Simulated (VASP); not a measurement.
# BiRh (P6_3/mmc) in VASP: single point with PBEsol

Aim: the single point of BiRh with PBEsol.

All numbers are computed with VASP 6.6.1; they aren't measurements. Logs are shortened: lines on timing, memory, paths and dates and some standing lists are left out, and cuts for length are marked.

## (1) The cell of the first run

Symmetry: P6_3/mmc, No. 194, hexagonal system. Conventional cell: a = 4.100 Å, b = 4.100 Å, c = 5.841 Å, α = 90.00°, β = 90.00°, γ = 120.00°. Bi (site symmetry -6m2) has 6 Rh at 2.78 Å as nearest neighbours. Rh (site symmetry -3m) is surrounded by 6 Bi at 2.78 Å and 2 Rh at 2.92 Å.

## (2) Single point, PBEsol (strained and moved within the space group)

Contents of INCAR:

```
PREC = Accurate
ENCUT = 520
EDIFF = 1E-6
ISMEAR = 0
SIGMA = 0.1
LREAL = False
LASPH = True
NELM = 100
ALGO = Normal
ISIF = 2
LWAVE = False
LCHARG = True
GGA = PS
LELF = True
LVHAR = True
NBANDS = 38
```

Contents of KPOINTS:

```
Automatic mesh
0
Gamma
  12 12 8
```

Contents of POSCAR:

```
BiRh
1.0
    4.0996096459      0.0000000000      0.0000000000
   -2.0498048229      3.5503660989      0.0000000000
    0.0000000000      0.0000000000      5.8406483100
Bi Rh
2 2
Direct
    0.3333333333      0.6666666667      0.2500000000
    0.6666666667      0.3333333333      0.7500000000
    0.0000000000      0.0000000000      0.0000000000
    0.0000000000      0.0000000000      0.5000000000
```

Potentials or basis: VASP PAW PBE potentials, release 64 (Bi_d, Rh_pv).

The run is started by

```sh
cat potpaw_PBE.64/Bi_d/POTCAR potpaw_PBE.64/Rh_pv/POTCAR > POTCAR
mpirun -np 1 vasp_std > vasp.out
```

OUTCAR:

```text
PREC = Accurate
   ENCUT = 520
   EDIFF = 1E-6
   ISMEAR = 0
   LREAL = False
   LASPH = True
   NELM = 100
   ISIF = 2
   GGA = PS

 ion  position               nearest neighbor table
   1  0.333  0.667  0.250-   3 2.78   4 2.78   3 2.78   4 2.78   3 2.78   4 2.78   2 3.76   2 3.76
                             2 3.76   2 3.76   2 3.76   2 3.76
   2  0.667  0.333  0.750-   3 2.78   4 2.78   3 2.78   4 2.78   3 2.78   4 2.78   1 3.76   1 3.76
                             1 3.76   1 3.76   1 3.76   1 3.76
   3  0.000  0.000  0.000-   1 2.78   2 2.78   1 2.78   2 2.78   2 2.78   1 2.78   4 2.92   4 2.92

   4  0.000  0.000  0.500-   1 2.78   2 2.78   1 2.78   2 2.78   2 2.78   1 2.78   3 2.92   3 2.92

  LATTYP: Found a hexagonal cell.
 ALAT       =     4.0996096459
 C/A-ratio  =     1.4246840101

  Lattice vectors:

 A1 = (   4.0996096459,   0.0000000000,   0.0000000000)
 A2 = (  -2.0498048229,   3.5503660989,   0.0000000000)
 A3 = (   0.0000000000,   0.0000000000,   5.8406483100)

Analysis of symmetry for initial positions (statically):
=====================================================================
 Subroutine PRICEL returns:
 Original cell was already a primitive cell.

 Routine SETGRP: Setting up the symmetry group for a
 hexagonal supercell.

 Subroutine GETGRP returns: Found 24 space group operations
 (whereof 12 operations were pure point group operations)
 out of a pool of 24 trial point group operations.

The static configuration has the point symmetry D_3d.
 The point group associated with its full space group is D_6h.

Analysis of symmetry for dynamics (positions and initial velocities):
=====================================================================
 Subroutine PRICEL returns:
 Original cell was already a primitive cell.

 Routine SETGRP: Setting up the symmetry group for a
 hexagonal supercell.

 Subroutine GETGRP returns: Found 24 space group operations
 (whereof 12 operations were pure point group operations)
 out of a pool of 24 trial point group operations.

The dynamic configuration has the point symmetry D_3d.
 The point group associated with its full space group is D_6h.

 Subroutine INISYM returns: Found 24 space group operations
 (whereof 12 operations are pure point group operations),
 and found     1 'primitive' translations

----------------------------------------------------------------------------------------

                                     Primitive cell

  volume of cell :      85.0113

  direct lattice vectors                    reciprocal lattice vectors
     4.099609646  0.000000000  0.000000000     0.243925663  0.140830547  0.000000000
    -2.049804823  3.550366099  0.000000000     0.000000000  0.281661094  0.000000000
     0.000000000  0.000000000  5.840648310     0.000000000  0.000000000  0.171213870

  length of vectors
     4.099609646  4.099609646  5.840648310     0.281661094  0.281661094  0.171213870

  position of ions in fractional coordinates (direct lattice)
     0.333333333  0.666666667  0.250000000
     0.666666667  0.333333333  0.750000000
     0.000000000  0.000000000  0.000000000
     0.000000000  0.000000000  0.500000000

  ion indices of the primitive-cell ions
   primitive index   ion index
                 1           1
                 2           2
                 3           3
                 4           4

----------------------------------------------------------------------------------------

 KPOINTS: Automatic mesh

Automatic generation of k-mesh.
 Grid dimensions read from file:
 generate k-points for:   12   12    8

 Generating k-lattice:

  Cartesian coordinates                     Fractional coordinates (reciprocal lattice)
     0.020327139  0.011735879  0.000000000     0.083333333  0.000000000  0.000000000
     0.000000000  0.023471758  0.000000000     0.000000000  0.083333333  0.000000000
     0.000000000  0.000000000  0.021401734     0.000000000  0.000000000  0.125000000

  Length of vectors
     0.023471758  0.023471758  0.021401734

  Shift w.r.t. Gamma in fractional coordinates (k-lattice)
     0.000000000  0.000000000  0.000000000

 Subroutine IBZKPT returns following result:
 ===========================================

 Found     95 irreducible k-points:

 Following reciprocal coordinates:
            Coordinates               Weight
  0.000000  0.000000  0.000000      1.000000
  0.083333  0.000000  0.000000      6.000000
  0.166667  0.000000  0.000000      6.000000
  0.250000  0.000000  0.000000      6.000000
  0.333333  0.000000  0.000000      6.000000
  0.416667  0.000000  0.000000      6.000000
[... 16 lines left out ...]
  0.250000  0.000000  0.125000     12.000000
  0.333333  0.000000  0.125000     12.000000
 [... further k-points ...]
   k-points           NKPTS =     95   k-points in BZ     NKDIM =     95   number of bands    NBANDS=     38
   number of dos      NEDOS =    301   number of ions     NIONS =      4
   total plane-waves  NPLWV =  43200
   dimension x,y,z NGX =    30 NGY =   30 NGZ =   48
   dimension x,y,z NGXF=    60 NGYF=   60 NGZF=   96
   ions per type =               2   2
   NGX,Y,Z   is equivalent  to a cutoff of  12.17, 12.17, 13.66 a.u.
   NGXF,Y,Z  is equivalent  to a cutoff of  24.33, 24.33, 27.33 a.u.
 SYSTEM =  unknown system
   PREC   = accura    normal or accurate (medium, high low for compatibility)
   ISTART =      0    job   : 0-new  1-cont  2-samecut
   ICHARG =      2    charge: 1-file 2-atom 10-const
   ISPIN  =      1    spin polarized calculation?
   LNONCOLLINEAR =      F non collinear calculations
   LSORBIT =      F    spin-orbit coupling
   LASPH  =      T    aspherical Exc in radial PAW
   ENCUT  =  520.0 eV  38.22 Ry    6.18 a.u.   7.62  7.62 10.86*2*pi/ulx,y,z
   NELM   =    100;   NELMIN=  2; NELMDL= -5     # of ELM steps
   EDIFF  = 0.1E-05   stopping-criterion for ELM
   LREAL  =      F    real-space projection
   EDIFFG = 0.1E-04   stopping-criterion for IOM
   NSW    =      0    number of steps for IOM
   IBRION =     -1    ionic relax: 0-MD 1-quasi-New 2-CG
   NFREE  =      0    steps in history (QN), initial steepest desc. (CG)
   ISIF   =      2    stress and relaxation
   ISYM   =      2    0-nonsym 1-usesym 2-fastsym
   POTIM  = 0.5000    time-step for ionic-motion
   TEBEG  =    0.0;   TEEND  =   0.0 temperature during run
   PSTRESS=    0.0 pullay stress
   NELECT =      60.0000    total number of electrons
   NUPDOWN=      -1.0000    fix difference up-down
   EMIN   =  10.00;   EMAX   =-10.00  energy-range for DOS
   EFERMI =   0.00;   METHOD = LEGACY
   ISMEAR =     0;   SIGMA  =   0.10  broadening in eV -4-tet -1-fermi 0-gaus
   EFERMI_NEDOS =   21; number of points for ismear=-14 and -15
   IALGO  =     38    algorithm
   IMIX   =      4    mixing-type and parameters
     AMIX     =   0.40;   BMIX     =  1.00
     AMIX_MAG =   1.60;   BMIX_MAG =  1.00
  volume/ion in A,a.u.               =      21.25       143.42
  Fermi-wavevector in a.u.,A,eV,Ry     =   1.457582  2.754431 28.906196  2.124545
  Thomas-Fermi vector in A             =   2.574367
   LORBIT       =      0    0 simple, 1 ext, 2 COOP (PROOUT), +10 PAW based schemes
   GGA     = PS    functional components
   LHFCALC =     F    Hartree Fock is set to
   AEXX    =    0.0000 exact exchange contribution
   IVDW    =     0    specifies the selected vdW correction
   LEPSILON=     F    determine dielectric tensor
   LRPA    =     F    only Hartree local field effects (RPA)
 non-spin polarized calculation
 Gauss-broadening in eV      SIGMA  =   0.10
  energy-cutoff  :      520.00
  volume of cell :       85.01
 maximum number of plane-waves:      2308
   NGX = 15   NGY = 15   NGZ = 21

 number of electron      59.9999999 magnetization

 Free energy of the ion-electron system (eV)
  ---------------------------------------------------
  ext. energy  EPLUGINS =         0.00000000
  ---------------------------------------------------
  free energy    TOTEN  =       -25.47786254 eV

  energy without entropy =      -25.46471732  energy(sigma->0) =      -25.47128993

 E-fermi :   9.3251     XC(G=0): -11.8458

 val. band max:        9.3165288857   @ k =   0.0833   0.0833   0.0000
 cond. band min:       9.3328432688   @ k =   0.2500   0.0000   0.5000
 fundamental gap:      0.0163143831
 Fermi energy:         9.3251352135

 k-point     1 :       0.0000    0.0000    0.0000
  band No.  band energies     occupation
      1     -36.7170      2.00000
      2     -36.5414      2.00000
      3     -36.5162      2.00000
      4     -36.5162      2.00000
      5     -36.4988      2.00000
      6     -36.4988      2.00000
[... 30 lines left out ...]
     37      16.1561      0.00000
     38      16.1561      0.00000

 k-point     2 :       0.0833    0.0000    0.0000
  band No.  band energies     occupation
      1     -36.7169      2.00000
      2     -36.5414      2.00000
      3     -36.5166      2.00000
      4     -36.5163      2.00000
      5     -36.4990      2.00000
      6     -36.4989      2.00000
[... 30 lines left out ...]
     37      16.1212      0.00000
     38      16.5723      0.00000

 k-point     3 :       0.1667    0.0000    0.0000
  band No.  band energies     occupation
      1     -36.7167      2.00000
      2     -36.5415      2.00000
      3     -36.5175      2.00000
      4     -36.5164      2.00000
      5     -36.4996      2.00000
      6     -36.4991      2.00000
[... 30 lines left out ...]
     37      16.7023      0.00000
     38      16.7525      0.00000

 k-point     4 :       0.2500    0.0000    0.0000
  band No.  band energies     occupation
      1     -36.7165      2.00000
      2     -36.5415      2.00000
      3     -36.5187      2.00000
      4     -36.5166      2.00000
      5     -36.5005      2.00000
      6     -36.4995      2.00000
[... 30 lines left out ...]
     37      16.0785      0.00000
     38      16.9399      0.00000
[... 703 lines left out ...]
      4     -36.5158      2.00000
      5     -36.5003      2.00000
      6     -36.4998      2.00000
[... 30 lines left out ...]
     37      16.4346      0.00000
     38      17.3796      0.00000

 k-point    23 :       0.2500    0.0000    0.1250
  band No.  band energies     occupation
      1     -36.7099      2.00000
      2     -36.5482      2.00000
      3     -36.5180      2.00000
      4     -36.5160      2.00000
      5     -36.5012      2.00000
      6     -36.5001      2.00000
[... 30 lines left out ...]
     37      17.1281      0.00000
     38      17.2075      0.00000

 k-point    24 :       0.3333    0.0000    0.1250
  band No.  band energies     occupation
      1     -36.7096      2.00000
      2     -36.5483      2.00000
      3     -36.5192      2.00000
      4     -36.5162      2.00000
      5     -36.5021      2.00000
      6     -36.5005      2.00000
[... 30 lines left out ...]
     37      16.8574      0.00000
     38      16.8802      0.00000

 [... further k-points ...]
[... 5 lines left out ...]
  --------------------------------------------------------------------------------------
  -------------------------------------------------------------------------------------
  Total       -1.2645298     -1.2645298     -3.4454296     -0.0000000      0.0000000      0.0000000
  in kB      -23.8321343    -23.8321343    -64.9347638     -0.0000000      0.0000000      0.0000000
  external PRESSURE =     -37.5330108 kB  Pullay stress =       0.0000000 kB

 VOLUME and BASIS-vectors are now :
 -----------------------------------------------------------------------------
  energy-cutoff  :      520.00
  volume of cell :       85.01
      direct lattice vectors                 reciprocal lattice vectors
     4.099609646  0.000000000  0.000000000     0.243925663  0.140830547  0.000000000
    -2.049804823  3.550366099  0.000000000     0.000000000  0.281661094  0.000000000
     0.000000000  0.000000000  5.840648310     0.000000000  0.000000000  0.171213870

 POSITION                                       TOTAL-FORCE (eV/Angst)
 -----------------------------------------------------------------------------------
     -0.00000      2.36691      1.46016        -0.000000     -0.000000      0.000000
      2.04980      1.18346      4.38049        -0.000000      0.000000      0.000000
      0.00000      0.00000      0.00000         0.000000     -0.000000      0.000000
      0.00000      0.00000      2.92032         0.000000     -0.000000      0.000000
 -----------------------------------------------------------------------------------
    total drift:                               -0.000000      0.000000      0.000000

  FREE ENERGIE OF THE ION-ELECTRON SYSTEM (eV)
  ---------------------------------------------------
  free  energy   TOTEN  =       -25.4778625436 eV

  energy  without entropy=      -25.4647173163  energy(sigma->0) =      -25.47128993
```

Run time: 3.9 min. Hardware: 1 thread of Intel Xeon Platinum 8259CL at 2.50GHz (Skylake/Cascade Lake), shared host; peak memory 0.37 GiB.

What came out:

```yaml
Free_energy: -25.4779 eV
Pressure: -3.8 GPa
Band_gap_on_the_k_mesh: none (metal or under the smearing width)
```

Stress tensor (GPa, compression positive):
```
-2.38  0.00  0.00
 0.00 -2.38  0.00
 0.00  0.00 -6.49
```

Levels at points of the mesh, in eV from the Fermi level:
```
           k point  band 27  band 28  band 29  band 30  band 31  band 32  band 33  band 34
(0.00, 0.00, 0.00)    -1.06    -1.06     1.06     1.40     1.40     3.09     3.50     4.51
(0.50, 0.00, 0.00)    -1.62    -1.55    -1.26    -0.99    -0.95     0.06     2.61     5.02
(0.00, 0.00, 0.50)    -1.94    -1.94    -0.35    -0.35     3.36     3.36     3.36     3.36
(0.50, 0.00, 0.50)    -1.60    -1.60    -1.37    -1.37     1.53     1.53     2.47     2.47
```

Caveat: the PAW data sets were made with another functional, which shifts forces and pressure a little; spin-orbit coupling is left out, which moves the levels of the heavy elements.
